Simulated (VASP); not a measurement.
# FeAs (Westerveldite): cell size against the level of theory, part 2 of 4

Aim: relax FeAs (Westerveldite) at several levels and hold each cell against experiment. The start is a cell from a database of measured crystal structures.

VASP 6.6.1, plane waves and PAW; the level of theory is named at each step.

Still holding for the runs below: The magnetic state follows from one typed start and may not be the lowest. Experiment finds antiferromagnetic order in this phase (below 69.6 K, arxiv:1012.5311), so this ferromagnetic run describes another state. The k-mesh is coarse for a metal.

So far: The starting structure; Relaxation with LDA.

The database entry behind the starting cell differs from later determinations by our own check (old inner coordinates), so it need not match the best structure at ambient conditions.

## Step 2: Relaxation with LDA (continued)

Level of this step: LDA, spin-polarised from a ferromagnetic start; plane waves and PAW (Fe, As) (VASP).

The steps of the relaxation:

```
step  energy less that of the first step (eV)  largest force (eV/Å)  pressure (GPa)  volume (Å³)
   1                                   0.0000                0.6823          -15.21       110.59
   2                                   0.1675                0.8346           27.86        90.88
   3                                  -0.5661                0.7686            0.39       100.57
   4                                  -0.5664                0.7685            0.78       100.37
   5                                  -0.6449                0.2131            1.04       100.03
   6                                  -0.6477                0.1190            1.25        99.95
   7                                  -0.6561                0.1079           -1.30       101.25
   8                                  -0.6564                0.1074           -0.91       101.04
   9                                  -0.6626                0.0565           -0.08       100.78
  10                                  -0.6627                0.0565            0.05       100.74
  11                                  -0.6637                0.0203            0.08       100.75
  12                                  -0.6638                0.0186            0.09       100.75
  13                                  -0.6638                0.0174            0.10       100.75
  14                                  -0.6639                0.0064           -0.14       100.87
  15                                  -0.6639                0.0083           -0.07       100.84
```

```
conventional cell, symmetrised  before  after  change
                         a (Å)   5.439  5.225  -3.9 %
                         b (Å)   3.373  3.300  -2.2 %
                         c (Å)   6.028  5.848  -3.0 %
              volume (Å³/atom)   13.82  12.60  -8.8 %
```

The atoms that moved most (Å, as changes of fractional coordinates times the final cell):

```
atom      dx     dy      dz  length
 Fe3  -0.038  0.000   0.067   0.077
 Fe2  -0.038  0.000  -0.067   0.077
 Fe4   0.038  0.000  -0.067   0.077
 Fe1   0.038  0.000   0.067   0.077
 As8   0.004  0.000   0.006   0.008
 As6  -0.004  0.000   0.006   0.008
 As7  -0.004  0.000  -0.006   0.008
 As5   0.004  0.000  -0.006   0.008
```

Final coordinates:

```xyz
8
Lattice="5.2245 0.0000 0.0000 0.0000 3.3002 0.0000 0.0000 0.0000 5.8483" Properties=species:S:1:pos:R:3 pbc="T T T"
Fe    5.2103    2.4752    1.1786
Fe    0.0142    0.8251    4.6696
Fe    2.6265    0.8251    4.1028
Fe    2.5980    2.4752    1.7455
As    4.1839    2.4752    3.3858
As    1.0406    0.8251    2.4624
As    3.6529    0.8251    0.4617
As    1.5717    2.4752    5.3866
```

This step gave:

* electrons: 52
* bands: 45
* irreducible k-points: 24
* symmetry operations: 8
* free energy (TOTEN): -61.7143 eV
* energy at zero smearing: -61.6795 eV
* Fermi energy: 7.697 eV
* pressure: -0.07391 GPa
* moment of the cell, from the last line of the log: 1.045 μB
* metallic: yes
* SCF cycles over all ionic steps: 115

Spin moment in the PAW sphere by atom:

```
atom  spin moment in the PAW sphere (μB)
 Fe1                               0.277
 Fe2                               0.277
 Fe3                               0.277
 Fe4                               0.277
 As5                              -0.013
 As6                              -0.013
 As7                              -0.013
 As8                              -0.013
```

It ends with a largest force of 0.008 eV/Å and a pressure of -0.07 GPa. The volume lies -8.8 % from that of the database's start, which holds the thermal and zero-point expansion of its experiment. LDA is known to overbind. The conventional cell has a = 5.225, b = 3.300 and c = 5.848 Å. The largest moment is 0.28 μB.

## Step 3: Relaxation with PBEsol

This step: PBEsol, spin-polarised from a ferromagnetic start; plane waves and PAW (Fe, As) (VASP 6.6.1).

PBEsol restores the gradient expansion of exchange and is tuned for the cells of solids.

Input file INCAR:

```
SYSTEM = FeAs
PREC = Accurate
ENCUT = 520
EDIFF = 1E-06
NELM = 100
ISMEAR = -1
SIGMA = 0.05
LREAL = .FALSE.
ALGO = Normal
GGA = PS
NBANDS = 45
ISPIN = 2
MAGMOM = 3 3 3 3 0 0 0 0
LASPH = .TRUE.
LMAXMIX = 4
LORBIT = 11
LWAVE = .FALSE.
LCHARG = .FALSE.
KPAR = 8
IBRION = 2
NSW = 60
ISIF = 3
EDIFFG = -0.01
```

Input file POSCAR:

```
FeAs
1.0
    5.4390000000      0.0000000000      0.0000000000
    0.0000000000      3.3730000000      0.0000000000
    0.0000000000      0.0000000000      6.0280000000
Fe As
4 4
Direct
    0.9900000000      0.7500000000      0.1900000000
    0.0100000000      0.2500000000      0.8100000000
    0.5100000000      0.2500000000      0.6900000000
    0.4900000000      0.7500000000      0.3100000000
    0.8000000000      0.7500000000      0.5800000000
    0.2000000000      0.2500000000      0.4200000000
    0.7000000000      0.2500000000      0.0800000000
    0.3000000000      0.7500000000      0.9200000000
```

Input file KPOINTS:

```
Automatic mesh
0
Gamma
4 6 3
0 0 0
```

PAW data sets: Fe and As (PBE family, release 64).

On the command line:

```
$ mpirun -np 8 vasp_std
```

Output:

```text
[banner, memory and clock lines left out]
running    8 mpi-ranks, on    1 nodes
 distrk:  each k-point on    1 cores,    8 groups
 distr:  one band on    1 cores,    1 groups

 POSCAR found type information on POSCAR FeAs
 POSCAR found :  2 types and       8 ions
 [... a notice as in an earlier step ...]

 [... a notice as in an earlier step ...]

 LDA part: xc-table for (Slater+PW92), standard interpolation
 POSCAR, INCAR and KPOINTS ok, starting setup
 FFT: planning ... GRIDC
 FFT: planning ... GRID_SOFT
 FFT: planning ... GRID
 WAVECAR not read
 entering main loop
       N       E                     dE             d eps       ncg     rms          rms(c)
DAV:   1     0.398738886560E+03    0.39874E+03   -0.20982E+04  4320   0.125E+03
DAV:   2    -0.249505304975E+02   -0.42369E+03   -0.39513E+03  4340   0.306E+02
DAV:   3    -0.616848273294E+02   -0.36734E+02   -0.33555E+02  5036   0.104E+02
DAV:   4    -0.630854794576E+02   -0.14007E+01   -0.13823E+01  5300   0.196E+01
DAV:   5    -0.631135592019E+02   -0.28080E-01   -0.28048E-01  5090   0.246E+00    0.274E+01
DAV:   6    -0.701492560074E+02   -0.70357E+01   -0.61285E+01  5505   0.101E+02    0.357E+01
DAV:   7    -0.578784906882E+02    0.12271E+02   -0.30765E+01  5014   0.765E+01    0.659E+00
DAV:   8    -0.581882787609E+02   -0.30979E+00   -0.28555E+00  4805   0.653E+00    0.371E+00
DAV:   9    -0.581685900707E+02    0.19689E-01   -0.16655E-01  5872   0.432E+00    0.161E+00
DAV:  10    -0.581786778564E+02   -0.10088E-01   -0.24820E-02  6601   0.132E+00    0.930E-01
DAV:  11    -0.581804820031E+02   -0.18041E-02   -0.76650E-03  6382   0.871E-01    0.339E-01
DAV:  12    -0.581807297607E+02   -0.24776E-03   -0.15794E-03  6134   0.284E-01    0.169E-01
DAV:  13    -0.581806918217E+02    0.37939E-04   -0.17142E-04  5925   0.119E-01    0.695E-02
DAV:  14    -0.581806867295E+02    0.50922E-05   -0.39288E-05  5675   0.752E-02    0.245E-02
DAV:  15    -0.581806842605E+02    0.24690E-05   -0.10706E-05  5913   0.286E-02    0.190E-02
DAV:  16    -0.581806841366E+02    0.12384E-06   -0.24832E-06  3285   0.179E-02
   1 F= -.58180684E+02 E0= -.58147854E+02  d E =-.581807E+02  mag=     2.8641
 curvature:   0.00 expect dE= 0.000E+00 dE for cont linesearch  0.000E+00
 trial: gam= 0.00000 g(F)=  0.740E-01 g(S)=  0.102E+01 ort = 0.000E+00 (trialstep = 0.100E+01)
 search vector abs. value=  0.109E+01
 bond charge predicted
       N       E                     dE             d eps       ncg     rms          rms(c)
DAV:   1    -0.655091096556E+02   -0.73284E+01   -0.12245E+02  4969   0.108E+02    0.267E+01
DAV:   2    -0.672317012599E+02   -0.17226E+01   -0.50095E+01  5304   0.974E+01    0.242E+01
DAV:   3    -0.586577605855E+02    0.85739E+01   -0.26087E+01  4962   0.725E+01    0.657E+00
DAV:   4    -0.583208369072E+02    0.33692E+00   -0.27687E+00  6051   0.976E+00    0.288E+00
DAV:   5    -0.582430211997E+02    0.77816E-01   -0.10054E-01  6111   0.372E+00    0.135E+00
DAV:   6    -0.582359039551E+02    0.71172E-02   -0.12457E-02  4574   0.677E-01    0.527E-01
DAV:   7    -0.582341114769E+02    0.17925E-02   -0.33096E-03  4879   0.224E-01    0.141E-01
DAV:   8    -0.582339751611E+02    0.13632E-03   -0.26974E-04  5975   0.120E-01    0.812E-02
DAV:   9    -0.582339824033E+02   -0.72422E-05   -0.47838E-05  6337   0.431E-02    0.488E-02
DAV:  10    -0.582339761612E+02    0.62420E-05   -0.42221E-06  4526   0.195E-02    0.216E-02
DAV:  11    -0.582339717274E+02    0.44339E-05   -0.42592E-06  5347   0.183E-02    0.689E-03
DAV:  12    -0.582339713887E+02    0.33865E-06   -0.19758E-06  2613   0.726E-03
   2 F= -.58233971E+02 E0= -.58203073E+02  d E =-.532873E-01  mag=     1.4793
[... from here on, the cycles between the ionic steps are left out ...]
   3 F= -.58495786E+02 E0= -.58463776E+02  d E =-.315101E+00  mag=     2.1456
   4 F= -.58558114E+02 E0= -.58525700E+02  d E =-.623283E-01  mag=     1.9835
   5 F= -.58560790E+02 E0= -.58528099E+02  d E =-.650044E-01  mag=     1.9384
   6 F= -.58568081E+02 E0= -.58535777E+02  d E =-.729121E-02  mag=     1.9961
   7 F= -.58568083E+02 E0= -.58535778E+02  d E =-.729337E-02  mag=     1.9960
   8 F= -.58573246E+02 E0= -.58540675E+02  d E =-.516310E-02  mag=     1.9396
   9 F= -.58573317E+02 E0= -.58540701E+02  d E =-.523414E-02  mag=     1.9322
  10 F= -.58574368E+02 E0= -.58541893E+02  d E =-.105011E-02  mag=     1.9188
  11 F= -.58574590E+02 E0= -.58542266E+02  d E =-.127268E-02  mag=     1.9101
  12 F= -.58574992E+02 E0= -.58543139E+02  d E =-.401611E-03  mag=     1.9280
  13 F= -.58575085E+02 E0= -.58543755E+02  d E =-.494997E-03  mag=     1.9447
  14 F= -.58575315E+02 E0= -.58544245E+02  d E =-.229914E-03  mag=     1.9453
  15 F= -.58575816E+02 E0= -.58545540E+02  d E =-.730688E-03  mag=     1.9444
  16 F= -.58575837E+02 E0= -.58547328E+02  d E =-.752361E-03  mag=     1.9362
  17 F= -.58576003E+02 E0= -.58546581E+02  d E =-.918138E-03  mag=     1.9415
  18 F= -.58576451E+02 E0= -.58547685E+02  d E =-.447469E-03  mag=     1.9371
  19 F= -.58577115E+02 E0= -.58550338E+02  d E =-.111146E-02  mag=     1.9149
  20 F= -.58577263E+02 E0= -.58550324E+02  d E =-.148084E-03  mag=     1.9131
  21 F= -.58577372E+02 E0= -.58550088E+02  d E =-.257413E-03  mag=     1.9083
  22 F= -.58577375E+02 E0= -.58550123E+02  d E =-.260378E-03  mag=     1.9086
  23 F= -.58577393E+02 E0= -.58549978E+02  d E =-.177015E-04  mag=     1.8994
  24 F= -.58577405E+02 E0= -.58550055E+02  d E =-.302433E-04  mag=     1.9028
  25 F= -.58577405E+02 E0= -.58550066E+02  d E =-.302257E-04  mag=     1.9037
 curvature:  -0.40 expect dE=-0.295E-04 dE for cont linesearch -0.517E-07
 trial: gam= 0.41224 g(F)=  0.445E-04 g(S)=  0.286E-04 ort =-0.575E-05 (trialstep = 0.829E+00)
 search vector abs. value=  0.112E-03
 bond charge predicted
       N       E                     dE             d eps       ncg     rms          rms(c)
DAV:   1    -0.585774319350E+02   -0.26322E-04   -0.12602E-02  4505   0.432E-01    0.328E-02
DAV:   2    -0.585774497709E+02   -0.17836E-04   -0.19246E-04  6210   0.101E-01    0.272E-02
DAV:   3    -0.585774429251E+02    0.68458E-05   -0.37714E-05  4932   0.815E-02    0.138E-02
DAV:   4    -0.585774412307E+02    0.16944E-05   -0.27890E-06  3841   0.186E-02    0.670E-03
DAV:   5    -0.585774405114E+02    0.71934E-06   -0.11558E-06  2422   0.687E-03
  26 F= -.58577441E+02 E0= -.58550117E+02  d E =-.351930E-04  mag=     1.9064
 trial-energy change:   -0.000035  1 .order   -0.000036   -0.000059   -0.000014
 step:   1.0852(harm=  1.0852)  dis= 0.00099  next Energy=   -58.577444 (dE=-0.384E-04)
 reached required accuracy - stopping structural energy minimisation
```

Run time: 17 min. Hardware: 8 MPI ranks of AMD EPYC 7R43, shared host; peak memory 3 GiB.

OUTCAR, selected parts (step 3):

```text
 Found     24 irreducible k-points:

   NELECT =      52.0000    total number of electrons

 E-fermi :   7.7728

 spin component 1
 k-point     1 :       0.0000    0.0000    0.0000
  band No.  band energies     occupation
    ...
     23       6.7626      1.00000
     24       6.9476      1.00000
     25       7.0417      1.00000
     26       7.2541      0.99997
     27       7.3431      0.99981
     28       7.9798      0.01566
     29       8.9043      0.00000
     30       9.1602      0.00000
     31      10.7991      0.00000
     32      10.8304      0.00000
    ...

 k-point     2 :       0.2500    0.0000    0.0000
  band No.  band energies     occupation
    ...
     22       6.8104      1.00000
     23       6.8464      1.00000
     24       7.0780      1.00000
     25       7.1992      0.99999
     26       7.3354      0.99984
     27       7.9483      0.02903
     28       8.0182      0.00734
     29       9.1357      0.00000
     30       9.7493      0.00000
     31       9.9069      0.00000
    ...

 k-point     3 :       0.5000    0.0000    0.0000
  band No.  band energies     occupation
    ...
     22       6.5095      1.00000
     23       7.1306      1.00000
     24       7.1306      1.00000
     25       7.1570      1.00000
     26       7.1570      1.00000
     27       8.3290      0.00001
     28       8.3290      0.00001
     29       9.5023      0.00000
     30       9.5023      0.00000
     31      10.1165      0.00000
    ...

 k-point     4 :       0.0000    0.1667    0.0000
  band No.  band energies     occupation
    ...
     23       6.9752      1.00000
     24       6.9946      1.00000
     25       7.1486      1.00000
     26       7.2616      0.99996
     27       7.3343      0.99984
     28       8.0631      0.00300
     29       9.0141      0.00000
     30       9.2615      0.00000
     31       9.4849      0.00000
     32       9.5462      0.00000
    ...

  Total        0.0176137     -0.0271579     -0.0090844      0.0000000      0.0000000      0.0000000
  in kB        0.2742597     -0.4228704     -0.1414513      0.0000000      0.0000000      0.0000000
  external PRESSURE =      -0.0966873 kB  Pullay stress =       0.0000000 kB

  energy-cutoff  :      520.00
  volume of cell :      102.90
      direct lattice vectors                 reciprocal lattice vectors
     5.339081161  0.000000000  0.000000000     0.187298145  0.000000000  0.000000000
    -0.000000000  3.254162613  0.000000000    -0.000000000  0.307298718  0.000000000
     0.000000000  0.000000000  5.922336744     0.000000000  0.000000000  0.168852270

 POSITION                                       TOTAL-FORCE (eV/Angst)
 -----------------------------------------------------------------------------------
      5.33349      2.44062      1.18354        -0.003729     -0.000000     -0.001673
      0.00559      0.81354      4.73880         0.003729      0.000000      0.001673
      2.67513      0.81354      4.14471         0.003729      0.000000     -0.001673
      2.66395      2.44062      1.77763        -0.003729     -0.000000      0.001673
      4.27960      2.44062      3.40675        -0.001613     -0.000000     -0.000586
      1.05948      0.81354      2.51559         0.001613      0.000000      0.000586
      3.72902      0.81354      0.44558         0.001613      0.000000     -0.000586
      1.61006      2.44062      5.47675        -0.001613     -0.000000      0.000586
 -----------------------------------------------------------------------------------
    total drift:                                0.000000      0.000000      0.000000

  FREE ENERGIE OF THE ION-ELECTRON SYSTEM (eV)
  ---------------------------------------------------
  free  energy   TOTEN  =       -58.5774405114 eV

  energy  without entropy=      -58.5227933100  energy(sigma->0) =      -58.55011691

 total charge
# of ion       s       p       d       tot
------------------------------------------
    1        0.409   0.565   6.567   7.542
    2        0.409   0.565   6.567   7.542
    3        0.409   0.565   6.567   7.542
    4        0.409   0.565   6.567   7.542
    5        1.203   1.539   0.124   2.866
    6        1.203   1.539   0.124   2.866
    7        1.203   1.539   0.124   2.866
    8        1.203   1.539   0.124   2.866
--------------------------------------------------
tot          6.450   8.415  26.764  41.630

 magnetization (x)
# of ion       s       p       d       tot
------------------------------------------
    1        0.004   0.001   0.508   0.514
    2        0.004   0.001   0.508   0.514
    3        0.004   0.001   0.508   0.514
    4        0.004   0.001   0.508   0.514
    5       -0.002  -0.022  -0.003  -0.026
    6       -0.002  -0.022  -0.003  -0.026
    7       -0.002  -0.022  -0.003  -0.026
    8       -0.002  -0.022  -0.003  -0.026
--------------------------------------------------
tot          0.009  -0.080   2.022   1.951

[... 9 parts as in an earlier step ...]

[... 9 further parts left out ...]
```

The PAW data sets were made with PBE, which is usual practice but a small mismatch for other functionals.

The steps of the relaxation (22 of 26):

```
step  energy less that of the first step (eV)  largest force (eV/Å)  pressure (GPa)  volume (Å³)
   1                                   0.0000                0.6079          -10.80       110.59
   2                                  -0.0533                0.5595           15.07        96.33
   3                                  -0.3151                0.6512            0.91       102.69
   5                                  -0.3801                0.1103            0.93       102.37
   6                                  -0.3874                0.0906           -0.88       103.41
   7                                  -0.3874                0.0908           -0.89       103.40
   8                                  -0.3926                0.0534           -0.10       103.06
   9                                  -0.3926                0.0541            0.02       103.02
  11                                  -0.3939                0.0356            0.11       102.98
  12                                  -0.3943                0.0298           -0.11       103.11
  13                                  -0.3944                0.0285           -0.33       103.23
  14                                  -0.3946                0.0290           -0.29       103.20
  15                                  -0.3951                0.0405           -0.14       103.11
  16                                  -0.3952                0.0815            0.22       102.92
  18                                  -0.3958                0.0517            0.03       102.99
  19                                  -0.3964                0.0286            0.00       102.94
  20                                  -0.3966                0.0191           -0.01       102.94
  21                                  -0.3967                0.0169           -0.06       102.95
  22                                  -0.3967                0.0162           -0.11       102.95
  24                                  -0.3967                0.0131            0.07       102.87
  25                                  -0.3967                0.0132            0.06       102.88
  26                                  -0.3968                0.0041           -0.01       102.90
```

```
conventional cell, symmetrised  before  after  change
                         a (Å)   5.439  5.339  -1.8 %
                         b (Å)   3.373  3.254  -3.5 %
                         c (Å)   6.028  5.922  -1.8 %
              volume (Å³/atom)   13.82  12.86  -7.0 %
```

The atoms that moved most (Å, as changes of fractional coordinates times the final cell):

```
atom      dx     dy      dz  length
 Fe4   0.048  0.000  -0.058   0.075
 Fe1   0.048  0.000   0.058   0.075
 Fe3  -0.048  0.000   0.058   0.075
 Fe2  -0.048  0.000  -0.058   0.075
 As6  -0.008  0.000   0.028   0.029
 As7  -0.008  0.000  -0.028   0.029
 As8   0.008  0.000   0.028   0.029
 As5   0.008  0.000  -0.028   0.029
```

Final coordinates:

```cif
data_structure
_symmetry_space_group_name_H-M 'P 1'
_symmetry_Int_Tables_number 1
_cell_length_a 5.3391
_cell_length_b 3.2542
_cell_length_c 5.9223
_cell_angle_alpha 90.000
_cell_angle_beta 90.000
_cell_angle_gamma 90.000
_cell_volume 102.90
loop_
_atom_site_label
_atom_site_type_symbol
_atom_site_fract_x
_atom_site_fract_y
_atom_site_fract_z
_atom_site_occupancy
Fe1 Fe 0.99895 0.75000 0.19984 1
Fe2 Fe 0.00105 0.25000 0.80016 1
Fe3 Fe 0.50105 0.25000 0.69984 1
Fe4 Fe 0.49895 0.75000 0.30016 1
As5 As 0.80156 0.75000 0.57524 1
As6 As 0.19844 0.25000 0.42476 1
As7 As 0.69844 0.25000 0.07524 1
As8 As 0.30156 0.75000 0.92476 1
```

Numbers from this step:

* free energy (TOTEN): -58.5774 eV
* energy at zero smearing: -58.5501 eV
* Fermi energy: 7.773 eV
* pressure: -0.009669 GPa
* moment of the cell, from the last line of the log: 1.906 μB
* SCF cycles over all ionic steps: 179

Spin moment in the PAW sphere by atom:

```
atom  spin moment in the PAW sphere (μB)
 Fe1                               0.514
 Fe2                               0.514
 Fe3                               0.514
 Fe4                               0.514
 As5                              -0.026
 As6                              -0.026
 As7                              -0.026
 As8                              -0.026
```

It ends at 12.86 Å³/atom, -7.0 % from the start, with -0.01 GPa left. The conventional cell has a = 5.339, b = 3.254 and c = 5.922 Å. The largest moment is 0.51 μB.

[end of part 2 of 4]

[Lines on the potential files, build, host, timing and source positions are cut from VASP's logs without a mark.]

[Logs are printed without paths, hosts, clocks, repeated set-up lines and the standing remarks that a program may print on its own settings, such as how far it seeks lower states.]

[Hosts, paths, dates, database ids (printed as entryN), source tags and the programs' standing remarks are cut or masked in the printed files.]

[A measured line is paired with the nearest computed mode of its activity, which favours agreement.]

[In band tables of VASP the shares of atoms and orbitals are scaled to a sum of 1 inside the atoms' spheres.]
